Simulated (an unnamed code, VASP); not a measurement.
## AlP: VASP beside the unnamed code

Wanted: the spread between two codes on one cell, functional and k mesh. The cell is taken from a series of runs on this material, whose earlier steps may have relaxed, scaled, displaced or heated it; both programs get it as it stands.

Program: the unnamed code. Level of theory: plane waves, with VASP 6.6.1 beside it; PBE. Results are calculated unless marked as measured.

## (1) Starting point

It takes space group Imm2 (No. 44, orthorhombic). Conventional cell: a = 3.892 Å, b = 4.011 Å, c = 5.426 Å, α = 90.00°, β = 90.00°, γ = 90.00°. Al has 4 P at 2.39 to 2.41 Å nearest. P has 4 Al at 2.39 to 2.41 Å nearest. Farther neighbours are not listed.

As a file:

```
Al P
1.0
     0.04202    2.79417    2.71306
     2.79417    0.04202    2.71306
     2.83619    2.83619    0.00000
Al P
1 1
Direct
  0.99785 0.99785 0.00215
  0.75215 0.75215 0.74785
```

## (2) VASP: zone-centre phonons, PBE, pair 1

Second derivatives magnify differences that forces hide, and they need a tight electronic threshold.

Lines of VASP's logs that name or quote its potential files are left out.

INCAR

```
SYSTEM = AlP
PREC = Accurate
ENCUT = 500
EDIFF = 1E-08
NELM = 120
ISMEAR = 0
SIGMA = 0.01
LREAL = .FALSE.
ALGO = Normal
GGA = PE
NBANDS = 10
LORBIT = 11
LWAVE = .FALSE.
LCHARG = .FALSE.
ISIF = 2
IBRION = 8
LASPH = .TRUE.
GGA_COMPAT = .FALSE.
EFERMI = MIDGAP
KPAR = 2
```

POSCAR

```
AlP
1.0
    0.0420150087      2.7941708849      2.7130575018
    2.7941708849      0.0420150087      2.7130575018
    2.8361858936      2.8361858936      0.0000000000
Al P
1 1
Direct
    0.9978454900      0.9978454900      0.0021545100
    0.7521545100      0.7521545100      0.7478454900
```

KPOINTS

```
Automatic mesh
0
Gamma
12 12 12
0 0 0
```

Potentials, in the order of the species: Al and P (PBE family, release 64).

Run with:

```
> mpirun -np 2 vasp_std
```

Numbers of over 12 decimals in the logs are rounded to 6 here.

The log of the run:

```text
[banner, memory and clock lines left out]
running    2 mpi-ranks, on    1 nodes
 distrk:  each k-point on    1 cores,    2 groups
 distr:  one band on    1 cores,    1 groups

 POSCAR found type information on POSCAR AlP
 POSCAR found :  2 types and       2 ions
 LDA part: xc-table for (Slater+PW92), standard interpolation
 POSCAR, INCAR and KPOINTS ok, starting setup
 FFT: planning ... GRIDC
 FFT: planning ... GRID_SOFT
 FFT: planning ... GRID
 WAVECAR not read
 entering main loop
       N       E                     dE             d eps       ncg     rms          rms(c)
DAV:   1     0.114132784830E+02    0.11413E+02   -0.30113E+03  5648   0.585E+02
DAV:   2    -0.984363586315E+01   -0.21257E+02   -0.20179E+02  7248   0.899E+01
DAV:   3    -0.106961202533E+02   -0.85248E+00   -0.85116E+00  7124   0.182E+01
DAV:   4    -0.107028167198E+02   -0.66965E-02   -0.66957E-02  6952   0.191E+00
DAV:   5    -0.107029208038E+02   -0.10408E-03   -0.10408E-03  6858   0.222E-01    0.435E+00
DAV:   6    -0.104016873677E+02    0.30123E+00   -0.66699E-01  6152   0.320E+00    0.274E+00
DAV:   7    -0.103630721856E+02    0.38615E-01   -0.21339E-01  6748   0.200E+00    0.140E+00
DAV:   8    -0.103635104188E+02   -0.43823E-03   -0.15516E-02  6242   0.648E-01    0.241E-01
DAV:   9    -0.103634330017E+02    0.77417E-04   -0.75840E-04  6220   0.161E-01    0.103E-01
DAV:  10    -0.103636105458E+02   -0.17754E-03   -0.28506E-04  6236   0.956E-02    0.152E-02
DAV:  11    -0.103636131700E+02   -0.26242E-05   -0.28005E-05  7460   0.248E-02    0.848E-03
DAV:  12    -0.103636142021E+02   -0.10321E-05   -0.15710E-06  6260   0.810E-03    0.337E-03
DAV:  13    -0.103636145573E+02   -0.35519E-06   -0.33710E-07  6328   0.357E-03    0.130E-03
DAV:  14    -0.103636145786E+02   -0.21316E-07   -0.32467E-08  6524   0.114E-03    0.514E-04
DAV:  15    -0.103636145723E+02    0.62823E-08   -0.20928E-09  3586   0.310E-04
   1 F= -.10363615E+02 E0= -.10363615E+02  d E =0.000000E+00
 Linear response reoptimize wavefunctions to high precision
DAV:   1    -0.103636145750E+02   -0.26481E-08   -0.37337E-10  4660   0.128E-04
DAV:   2    -0.103636145750E+02   -0.28422E-11   -0.37836E-11  3004   0.426E-05
 Linear response DOF=           4
 Linear response progress:
  Degree of freedom:   1/  4
       N       E                     dE             d eps       ncg     rms          rms(c)
RMM:   1    -0.721423177405E-02   -0.72142E-02   -0.84823E-04 43830   0.577E-01
RMM:   2    -0.591829337382E-02    0.12959E-02   -0.51856E-04 26916   0.143E-01    0.633E-02
RMM:   3    -0.584395259652E-02    0.74341E-04   -0.30518E-05 28579   0.344E-02    0.384E-02
RMM:   4    -0.580700683812E-02    0.36946E-04   -0.26217E-05 27030   0.329E-02    0.594E-03
RMM:   5    -0.578939270241E-02    0.17614E-04   -0.16599E-06 28955   0.847E-03    0.106E-03
RMM:   6    -0.578486504432E-02    0.45277E-05   -0.72525E-08 29416   0.178E-03    0.597E-04
RMM:   7    -0.578262702980E-02    0.22380E-05   -0.27515E-08 28950   0.797E-04    0.129E-04
RMM:   8    -0.578239422338E-02    0.23281E-06   -0.30942E-09 29755   0.221E-04    0.435E-05
RMM:   9    -0.578243701132E-02   -0.42788E-07   -0.49652E-09 29765   0.752E-05    0.102E-05
RMM:  10    -0.578241624789E-02    0.20763E-07   -0.47909E-09 30566   0.189E-05    0.475E-06
RMM:  11    -0.578241408094E-02    0.21669E-08   -0.50109E-09 30657   0.601E-06    0.801E-07
 first order change of Fermi-energy   0.74273E-05
 force on displaced ion       1 direction 1 :  -9.295   0.263   0.000
 Linear response progress:
  Degree of freedom:   2/  4
       N       E                     dE             d eps       ncg     rms          rms(c)
RMM:   1    -0.690838402719E-02   -0.69084E-02   -0.53199E-04 13532   0.561E-01
RMM:   2    -0.580292512309E-02    0.11055E-02   -0.48447E-04  8692   0.139E-01    0.610E-02
RMM:   3    -0.572097416632E-02    0.81951E-04   -0.24725E-05  9128   0.336E-02    0.375E-02
RMM:   4    -0.566820693042E-02    0.52767E-04   -0.24667E-05  8677   0.337E-02    0.490E-03
RMM:   5    -0.565000426853E-02    0.18203E-04   -0.13925E-06  9275   0.760E-03    0.113E-03
RMM:   6    -0.564467828726E-02    0.53260E-05   -0.98823E-08  9404   0.184E-03    0.594E-04
RMM:   7    -0.564271513171E-02    0.19632E-05   -0.31016E-08  9265   0.753E-04    0.149E-04
RMM:   8    -0.564243617503E-02    0.27896E-06   -0.14340E-09  9526   0.209E-04    0.524E-05
RMM:   9    -0.564246980672E-02   -0.33632E-07   -0.68796E-10  9370   0.892E-05    0.949E-06
RMM:  10    -0.564244205370E-02    0.27753E-07   -0.46079E-10  9854   0.207E-05    0.453E-06
RMM:  11    -0.564244052453E-02    0.15292E-08   -0.16958E-09  9704   0.666E-06    0.144E-06
 first order change of Fermi-energy   0.46993E+00
 force on displaced ion       1 direction 3 :  -0.000  -0.000  -9.185
 Linear response progress:
  Degree of freedom:   3/  4
       N       E                     dE             d eps       ncg     rms          rms(c)
RMM:   1    -0.498549830556E-01   -0.49855E-01    0.45236E-02 41576   0.147E+00
RMM:   2    -0.487444282355E-01    0.11106E-02   -0.10820E-03 26848   0.218E-01    0.111E-01
RMM:   3    -0.490538710922E-01   -0.30944E-03   -0.13373E-04 28057   0.580E-02    0.600E-02
RMM:   4    -0.495712790728E-01   -0.51741E-03   -0.93579E-05 27926   0.453E-02    0.142E-02
RMM:   5    -0.495852137472E-01   -0.13935E-04   -0.53073E-06 29076   0.143E-02    0.627E-03
RMM:   6    -0.495845042105E-01    0.70954E-06   -0.78773E-08 30051   0.186E-03    0.524E-03
RMM:   7    -0.495852588836E-01   -0.75467E-06   -0.12311E-07 28665   0.157E-03    0.314E-04
RMM:   8    -0.495846303096E-01    0.62857E-06   -0.21398E-08 30352   0.202E-04    0.159E-04
RMM:   9    -0.495843919812E-01    0.23833E-06   -0.16413E-08 29168   0.120E-04    0.540E-05
RMM:  10    -0.495845181814E-01   -0.12620E-06   -0.22690E-08 31379   0.203E-05    0.882E-06
RMM:  11    -0.495845367954E-01   -0.18614E-07   -0.19967E-08 30006   0.108E-05    0.203E-06
RMM:  12    -0.495845363116E-01    0.48379E-09   -0.15273E-08 29702   0.527E-06    0.176E-06
 first order change of Fermi-energy   0.68083E-04
 force on displaced ion       2 direction 1 :  -9.297   0.263   0.001
 Linear response progress:
  Degree of freedom:   4/  4
       N       E                     dE             d eps       ncg     rms          rms(c)
RMM:   1    -0.494671270763E-01   -0.49467E-01    0.44172E-02 13131   0.146E+00
RMM:   2    -0.485261340738E-01    0.94099E-03   -0.10360E-03  8679   0.213E-01    0.107E-01
RMM:   3    -0.488242885296E-01   -0.29815E-03   -0.11620E-04  8990   0.553E-02    0.583E-02
RMM:   4    -0.493222912733E-01   -0.49800E-03   -0.81261E-05  8989   0.433E-02    0.138E-02
RMM:   5    -0.493356172681E-01   -0.13326E-04   -0.48333E-06  9290   0.136E-02    0.602E-03
RMM:   6    -0.493344645234E-01    0.11527E-05   -0.63397E-08  9602   0.177E-03    0.494E-03
RMM:   7    -0.493344370853E-01    0.27438E-07   -0.47129E-08  9199   0.135E-03    0.308E-04
RMM:   8    -0.493338413246E-01    0.59576E-06   -0.23388E-09  9693   0.227E-04    0.741E-05
RMM:   9    -0.493337638648E-01    0.77460E-07   -0.17825E-09  9342   0.109E-04    0.630E-05
RMM:  10    -0.493338575992E-01   -0.93734E-07   -0.35493E-09 10033   0.180E-05    0.234E-05
RMM:  11    -0.493338391059E-01    0.18493E-07    0.13147E-09  9473   0.125E-05    0.266E-06
RMM:  12    -0.493338496789E-01   -0.10573E-07   -0.15479E-08  9783   0.435E-06    0.155E-06
RMM:  13    -0.493338510511E-01   -0.13722E-08    0.18576E-09  6623   0.281E-06    0.221E-07
 first order change of Fermi-energy  -0.46924E+00
 force on displaced ion       2 direction 3 :   0.000   0.000  -9.185
 Linear response finished
```

Hardware: 2 MPI ranks of Intel Xeon Platinum 8259CL at 2.50GHz (Skylake/Cascade Lake), shared host.

Parts of OUTCAR (step 2):

```text
ion  position               nearest neighbor table
   1  0.998  0.998  0.002-   2 2.39   2 2.39   2 2.41   2 2.41
   2  0.752  0.752  0.748-   1 2.39   1 2.39   1 2.41   1 2.41

  LATTYP: Found a body centered orthorhombic cell.
 ALAT       =     3.8921361659
 B/A-ratio  =     1.0305324339
 C/A-ratio  =     1.3941226032

 Subroutine GETGRP returns: Found  4 space group operations
 (whereof  4 operations were pure point group operations)

The static configuration has the point symmetry C_2v.

 Found    280 irreducible k-points:

   k-points           NKPTS =    280   k-points in BZ     NKDIM =    280   number of bands    NBANDS=     10

   dimension x,y,z NGX =    28 NGY =   28 NGZ =   30
   dimension x,y,z NGXF=    56 NGYF=   56 NGZF=   60

   ENCUT  =  500.0 eV  36.75 Ry    6.06 a.u.   7.10  7.10  7.31*2*pi/ulx,y,z

   NELECT =       8.0000    total number of electrons

 k-points in reciprocal lattice and weights: Automatic mesh
   0.00000000  0.00000000  0.00000000       0.001
   0.08333333  0.00000000  0.00000000       0.002
   0.16666667  0.00000000  0.00000000       0.002
   0.25000000  0.00000000  0.00000000       0.002
   0.33333333  0.00000000  0.00000000       0.002
   0.41666667  0.00000000  0.00000000       0.002
   0.50000000  0.00000000  0.00000000       0.001
   0.08333333  0.08333333  0.00000000       0.001
   0.16666667  0.08333333  0.00000000       0.002
[...]
0.25000000  0.25000000  0.50000000       0.001
  -0.25000000  0.25000000  0.50000000       0.001

 average (electrostatic) potential at core
       1 -75.4965       2 -82.9579

  Total       -0.4828942     -0.4828942     -0.0185336     -0.4644860      0.0000000      0.0000000
  in kB      -18.2669415    -18.2669415     -0.7010892    -17.5705972      0.0000000      0.0000000
  external PRESSURE =     -12.4116574 kB  Pullay stress =       0.0000000 kB

  energy-cutoff  :      500.00
  volume of cell :       42.35
      direct lattice vectors                 reciprocal lattice vectors
     0.042015009  2.794170885  2.713057502    -0.181675756  0.181675756  0.184293919
     2.794170885  0.042015009  2.713057502     0.181675756 -0.181675756  0.184293919
     2.836185894  2.836185894  0.000000000     0.176293099  0.176293099 -0.184293919

 POSITION                                       TOTAL-FORCE (eV/Angst)
 -----------------------------------------------------------------------------------
      2.83619      2.83619      5.41442        -0.000000     -0.000000      0.000893
      4.25428      4.25428      4.08128         0.000000      0.000000     -0.000893
 -----------------------------------------------------------------------------------
    total drift:                               -0.000000     -0.000000      0.000123

 Eigenvectors and eigenvalues of the dynamical matrix
 ----------------------------------------------------

   1 f  =   12.728132 THz    79.973214 2PiTHz  424.564793 cm-1    52.639302 meV
             X         Y         Z           dx          dy          dz
      2.836186  2.836186  5.414424     0.516908   -0.516908   -0.000000
      4.254279  4.254279  4.081277    -0.482500    0.482500   -0.000000

   2 f  =   12.476943 THz    78.394943 2PiTHz  416.186011 cm-1    51.600466 meV
             X         Y         Z           dx          dy          dz
      2.836186  2.836186  5.414424     0.000000    0.000000    0.731066
      4.254279  4.254279  4.081277     0.000000   -0.000000   -0.682307

   3 f  =   12.373386 THz    77.744277 2PiTHz  412.731731 cm-1    51.172190 meV
             X         Y         Z           dx          dy          dz
      2.836186  2.836186  5.414424     0.516909    0.516909    0.000000
      4.254279  4.254279  4.081277    -0.482499   -0.482499    0.000000

   4 f/i=    0.000105 THz     0.000658 2PiTHz    0.003493 cm-1     0.000433 meV
             X         Y         Z           dx          dy          dz
      2.836186  2.836186  5.414424    -0.000000   -0.000000    0.682307
      4.254279  4.254279  4.081277    -0.000000   -0.000000    0.731066

   5 f/i=    0.000734 THz     0.004614 2PiTHz    0.024495 cm-1     0.003037 meV
             X         Y         Z           dx          dy          dz
      2.836186  2.836186  5.414424     0.482499    0.482499    0.000000
      4.254279  4.254279  4.081277     0.516909    0.516909    0.000000

   6 f/i=    0.000779 THz     0.004896 2PiTHz    0.025994 cm-1     0.003223 meV
             X         Y         Z           dx          dy          dz
      2.836186  2.836186  5.414424    -0.482500    0.482500    0.000000
      4.254279  4.254279  4.081277    -0.516908    0.516908    0.000000

 ELASTIC MODULI CONTR FROM IONIC RELAXATION (kBar)
 Direction    XX          YY          ZZ          XY          YZ          ZX
 --------------------------------------------------------------------------------
 XX          -1.4131     -1.4131     -2.4570     16.7333     -0.0000      0.0000
 YY          -1.4131     -1.4131     -2.4570     16.7333     -0.0000      0.0000
 ZZ          -2.4570     -2.4570     -4.2722     29.0955     -0.0000      0.0000
 XY          16.7333     16.7333     29.0955   -198.1531      0.0000     -0.0000
 YZ          -0.0000     -0.0000     -0.0000      0.0000   -192.4304     33.1628
 ZX           0.0000      0.0000      0.0000     -0.0000     33.1628   -183.9336
 --------------------------------------------------------------------------------
```

The gap is read on the k-mesh alone, so it is an upper bound where the band edges lie off the mesh. Energies printed during the response cycles are not total energies of the cell.

## (3) the unnamed code: zone-centre phonons, PBE, pair 1

The unnamed code runs on its PAW soft_1 files.

The same cell, functional and mesh now go to the unnamed code, which takes its cutoff from its data sets.

input.yaml

```yaml
crystal:
  lattice:
    - [0.0420150087, 2.7941708849, 2.7130575018]
    - [2.7941708849, 0.0420150087, 2.7130575018]
    - [2.8361858936, 2.8361858936, 0.0]
  atoms:
    - { symbol: Al, position: [-0.00215451, -0.00215451, 0.00215451] }
    - { symbol: P, position: [0.75215451, 0.75215451, 0.74784549] }
kpoints:
  mp_grid: { grid: [12, 12, 12] }
hamiltonian:
  xc: pbe
  pseudopotentials: { kind: paw, paw: { folder: soft_1 } }
scf:
  occupations: { method: fixed }
output:
  eigenvalues: true
phonons:
  method: dfpt
```

Run with:

```
> dft run input.yaml --threads 4 --pin off --max-ram 10240MiB --backend cpu --events-out ev --progress --plain --runs-dir out
```

The log of the run:

```text
zone centre: on kpoints.mp_grid the ground state, and the responses unless they are solved on pairs of k-points, stand on 476 of the mesh's 1728 k-points, reduced under 2 symmetry operations, with k and −k counted as one. Each operation leaves every solved displacement unchanged or reverses it
Engine: dft, aarch64-unknown-linux-gnu
Pseudopotentials: kind: paw
Pseudopotential: Al, paw, valence charge 3, recommended cutoff 420 eV (normal), soft_1/Al.paw
Pseudopotential: P, paw, valence charge 5, recommended cutoff 420 eV (normal), soft_1/P.paw
Functional definition: PBE
  parameter kappa = 0.804
  parameter beta = 0.066725
  exchange = pbe_x(kappa = kappa, mu = beta*pi^2/3)
  correlation = pbe_c(beta = beta)
Crystal: 2 atoms, lattice volume = 42.354 Å³
Basis set: ecut = 420 eV, 849 PW (Γ), exchange–correlation on 54×54×54 points (8 copies of the dense FFT grid, shifted against one another)
Bands: 8, of which v1, the nominal top of the filled ones, is band 4 counted from 1 (3 counted from 0)
Symmetry: 4 space group operations
k-points: 476 of 1728 (irreducible under 2 space group operations, time reversal used)
Non-local potential: Al, projectors of the file, l = 0: 2, l = 1: 2, l = 2: 1
Non-local potential: P, projectors of the file, l = 0: 2, l = 1: 2, l = 2: 1
PAW form: soft (Blöchl's): semilocal exchange-correlation on the pseudo side does not see the compensation charge
PAW one-centre angular grid: Al, 110 points (default); XC on 64 Gauss nodes
PAW one-centre angular grid: P, 110 points (default); XC on 64 Gauss nodes
Initial density: superposition of atomic densities (chi_scale 0.1, normalization cell, long waves kept (reshape's long-wave potential 0.00 eV rms))
Initial wavefunctions: pseudopotential atomic-orbital guess
Functional: x = pbe(κ = 0.804, μ = 0.219515), c = pbe(β = 0.066725)
SCF iter   1: F=—  HF=-1294.692584 eV  |F-HF|=—  |Δ(HF+E_count)|=         —  Δρ=4.28e-2  dr2=1.03e0  ethr=3.10e-3  ⟨swp⟩=5.4  Hψ=28115  notcnv=0  defer=936
preconditioner: auto → none  [insulator: Δε(μ)=2.002 eV  Ē_g=10.017 eV  n_scr=8 (ndim 8)  ℏωp=16.1 eV  f_vac=0.000  ε∞_Penn≈3.6]
SCF iter   2: F=—  HF=-1294.446423 eV  |F-HF|=—  |Δ(HF+E_count)|=   2.46e-1  Δρ=1.83e-2  dr2=1.02e-1  ethr=3.10e-3  ⟨swp⟩=3.3  Hψ=10809  notcnv=0  defer=909
SCF iter   3: F=—  HF=-1294.433215 eV  |F-HF|=—  |Δ(HF+E_count)|=   1.32e-2  Δρ=6.42e-3  dr2=1.43e-2  ethr=1.27e-3  ⟨swp⟩=1.9  Hψ=4514  notcnv=0  defer=932
SCF iter   4: F=—  HF=-1294.431993 eV  |F-HF|=—  |Δ(HF+E_count)|=   1.22e-3  Δρ=4.70e-4  dr2=8.15e-5  ethr=1.78e-4  ⟨swp⟩=3.0  Hψ=5920  notcnv=0  defer=952
SCF iter   5: F=—  HF=-1294.432038 eV  |F-HF|=—  |Δ(HF+E_count)|=   4.48e-5  Δρ=8.05e-5  dr2=2.06e-6  ethr=1.02e-6  ⟨swp⟩=2.1  Hψ=6542  notcnv=0  defer=933
SCF iter   6: F=—  HF=-1294.432039 eV  |F-HF|=—  |Δ(HF+E_count)|=   1.15e-6  Δρ=2.30e-5  dr2=1.58e-7  ethr=2.58e-8  ⟨swp⟩=2.6  Hψ=5821  notcnv=0  defer=560
SCF iter   7: F=—  HF=-1294.432039 eV  |F-HF|=—  |Δ(HF+E_count)|=   1.17e-7  Δρ=3.02e-6  dr2=5.31e-9  ethr=1.98e-9  ⟨swp⟩=2.4  Hψ=5632  notcnv=0  defer=463
SCF iter   8: F=-1294.432039 eV  HF=-1294.432039 eV  |F-HF|=2.05e-11  |Δ(HF+E_count)|=  1.79e-10  Δρ=3.37e-7  dr2=3.73e-11  ethr=1.25e-12  ⟨swp⟩=8.3  Hψ=33340  notcnv=0
SCF 1 converged in 8 iterations: F = -1294.432039 eV  dr2 = 3.73e-11
  greatest PAW one-centre occupation: 0.773 electrons in one spin orbital (limit 2), on the P atom at site 1 (counted from 0), in its partial waves of l = 0
DFPT response loops at Γ: preconditioner auto → none (the input reference at scf.mixing.eps_inf says where Resta's filter doesn't serve); β = 0.50; Broyden in place of MSR1
SCF converged after 8 iterations
Free energy (F): -1294.432039 eV
Harris-Foulkes:  -1294.432039 eV  (|F-HF|=2.05e-11)
Internal energy: -1294.432039 eV  (E = F + TS)
E sigma→0 (E₀):  -1294.432039 eV
Fermi energy:    4.739046 eV
--- Per-component energies (eV) ---
  E_band       = 2.505806
  E_kinetic    = 90.940329
  E_local      = -81.280059  (includes V_loc(G=0)·N_el)
  E_nonlocal   = 42.302344
  E_hartree    = 25.806027
  E_xc         = -110.405101
  E_vxc        = -89.887646  (∫ρ·V_xc dr)
  E_paw        = -1027.623146  (= ΣΔE_a)
  E_vpaw       = -11.181171  (= ΣTr[D̂ρ^β])
  E_aug_tail   = -0.000002  (compensation charges beyond the density's cutoff)
  E_ewald      = -234.172431
  E_smearing   = -0.000000  (= −TS)
  E_closure    = -0.000000  (closes the sum)
  Σ components = -1294.432039   (vs F -1294.432039, Δ=0.00e0)
--- Band table (eV; the first three rows and the last of 476) ---
  k-point 0: bands = ["-6.6164", "4.5132", "4.7233", "4.7390", "7.5746", "9.0117", "9.1874", "9.3576"]
  k-point 1: bands = ["-6.5445", "3.9402", "4.6205", "4.6511", "8.0091", "9.1310", "9.2847", "9.4801"]
  k-point 2: bands = ["-6.3347", "2.7372", "4.4727", "4.4757", "8.1712", "9.4702", "9.7239", "10.0444"]
  k-point 475: bands = ["-4.3492", "-0.3834", "2.3497", "2.6815", "6.1673", "7.0169", "15.2732", "15.3942"]
--- Phonons (Γ-DFPT): 4 representative perturbations + reference, on 476 of 1728 k-points (Σ response iterations 12) ---
  k mesh reduced under 2 symmetry operations, with k and −k counted as one. Each operation leaves every solved displacement unchanged or reverses it
  ASR residual: 3.932e-5 → 0.000e0 eV/Å²; symmetrization residual: 9.572e-7 eV/Å²
  ASR residual per site (eV/Å²): 9.91e-6 3.93e-5
  Γ frequencies (cm⁻¹): 0.00 0.00 0.00 413.26 416.65 425.04
  non-analytic LO–TO correction: not included (Born effective charges unavailable; polar crystals: no LO–TO splitting at Γ)
```

Elapsed: 14 s, on 4 threads of Arm Neoverse V2, shared host; peak memory 0.7 GiB.

## (4) Differences

Known differences besides the potentials themselves: fixed occupations in the unnamed code, narrow Gaussian smearing in VASP; the cutoff is 420 eV in the unnamed code and 500 eV in VASP. Total energies have different zeros and are not compared.

Both answers:

| quantity | unnamed code | VASP | difference |
| --- | --- | --- | --- |
| optical mode 1 (cm⁻¹) | 413.3 | 412.7 | +0.13 % |
| optical mode 2 (cm⁻¹) | 416.6 | 416.2 | +0.11 % |
| optical mode 3 (cm⁻¹) | 425.0 | 424.6 | +0.11 % |

Modes are paired by rising frequency, not by their patterns, so a pair may set unlike modes beside each other; they are those without the splitting of longitudinal modes.

(Continued in part 2 of 2.)

[Lines on the potential files, build, host, timing and source positions are cut from VASP's logs without a mark.]

[Logs are printed without paths, hosts, clocks, repeated set-up lines and the standing remarks that a program may print on its own settings, such as how far it seeks lower states.]

[Hosts, paths, dates, database ids (printed as entryN), source tags and the programs' standing remarks are cut or masked in the printed files.]

[VASP runs that did not converge can be left out without a line of their own.]
